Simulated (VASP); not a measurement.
Write the native input for VASP 6.6.1 that does the following.

```yaml
Task: md scan
Functional: PBEsol
Potentials_or_basis: VASP PAW PBE potentials, release 64 (Cd)
Cutoff: 420 eV
k_mesh: 6 × 6 × 5
Occupations: methfessel-paxton, width 0.15 eV
Spin: no spin polarisation
Mode_name: longitudinal mode at X
Step_ang: 0.04
Start_ang: -0.16
Mode_mass_amu: 56.207
Ladder: scan
Ladder_role: point
Ladder_axis: EDIFF
Ladder_value: 0.0001
Further_INCAR_settings: ALGO = Normal; EDIFF = 0.0001; ISYM = 0; IBRION = 0; POTIM = 1; NSW = 9
```

The structure of Cd lies in POSCAR:

```
Cd
1.0
    2.2181497500      2.2181497500      0.0000000000
   -2.2181497500      2.2181497500      0.0000000000
    0.0000000000      0.0000000000      4.4362995000
Cd
2
Direct
    0.0000000000      0.0000000000     -0.0180330476
    0.5000000000      0.5000000000      0.5180330476

    0.0000000000   0.0000000000   0.0200000000
    0.0000000000   0.0000000000  -0.0200000000
```

This isn't the form of Cd at room conditions, which is hcp.

These files were run (other wordings do the same):

INCAR

```
SYSTEM = Cd
GGA = PS
PREC = Accurate
ENCUT = 420
EDIFF = 1E-4
ALGO = Normal
LREAL = .False.
LASPH = .True.
ISMEAR = 1
SIGMA = 0.15
ISYM = 0
LWAVE = .False.
LCHARG = .False.
IBRION = 0
SMASS = -2
POTIM = 1
NSW = 9
NELMIN = 4
KPAR = 2
```

KPOINTS

```
Automatic mesh
0
Gamma
  6 6 5
  0 0 0
```

Potentials or basis: VASP PAW PBE potentials, release 64 (Cd).

Command:

```console
$ cat potpaw_PBE.64/Cd/POTCAR > POTCAR
$ mpirun -np 2 vasp_std > vasp.out
```

Wall time 39 s on 2 MPI ranks on Intel(R) Xeon(R) Platinum 8259CL CPU @ 2.50GHz (Skylake/Cascade Lake) (shared host), peak memory 0.2 GiB a rank.
